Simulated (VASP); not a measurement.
Write the native input for VASP 6.6.1 that does the following.

```
Task                   : single point
Functional             : PBEsol
Potentials or basis    : VASP PAW PBE potentials, release 64 (Na_sv, W_sv, O)
Cutoff                 : 970 eV
k mesh                 : 10 × 10 × 10
Occupations            : gaussian, width 0.1 eV
Spin                   : no spin polarisation
Dipole correction      : no
Further INCAR settings : ALGO = Normal; EDIFF = 1e-06; NBANDS = 28
```

The structure of NaWO3 lies in POSCAR:

```
NaWO3
1.0
    3.9513735311      0.0000000000      0.0000000000
    0.0000000000      3.9513735311      0.0000000000
    0.0000000000      0.0000000000      3.9513735311
Na W O
1 1 3
Direct
    0.0000000000      0.0000000000      0.0000000000
    0.5000000000      0.5000000000      0.5000000000
    0.5000000000      0.5000000000      0.0000000000
    0.0000000000      0.5000000000      0.5000000000
    0.5000000000      0.0000000000      0.5000000000
```

The input as run:

INCAR

```
ALGO = Normal
EDIFF = 1E-6
ENCUT = 970
GGA = PS
GGA_COMPAT = False
ISIF = 2
ISMEAR = 0
LASPH = True
LCHARG = False
LREAL = False
LWAVE = False
NBANDS = 28
NELM = 120
PREC = Accurate
SIGMA = 0.1
```

KPOINTS

```
k-points
0
Gamma
  10 10 10
```

Potentials or basis: VASP PAW PBE potentials, release 64 (Na_sv, W_sv, O).

Run with:

```sh
$ cat potpaw_PBE.64/Na_sv/POTCAR potpaw_PBE.64/W_sv/POTCAR potpaw_PBE.64/O/POTCAR > POTCAR
$ mpirun -np 1 vasp_std > vasp.out
```

Results of the run:

| Property | Result |
| --- | --- |
| Pressure | -10.5 GPa |
| Band gap on the k mesh | zero (an odd number of electrons rules out a gap without spin polarisation) |

Caveat: the cell stands under tension; the PAW data sets were made with another functional, which shifts forces and pressure a little; spin-orbit coupling is left out, which moves the levels of the heavy elements; an odd number of electrons without spin polarisation forces a metal; a magnetic or distorted state may lie lower.

Wall time 80 s on 1 thread of Intel(R) Xeon(R) 6975P-C (Granite Rapids), with other jobs on the host, peak memory 0.39 GiB.
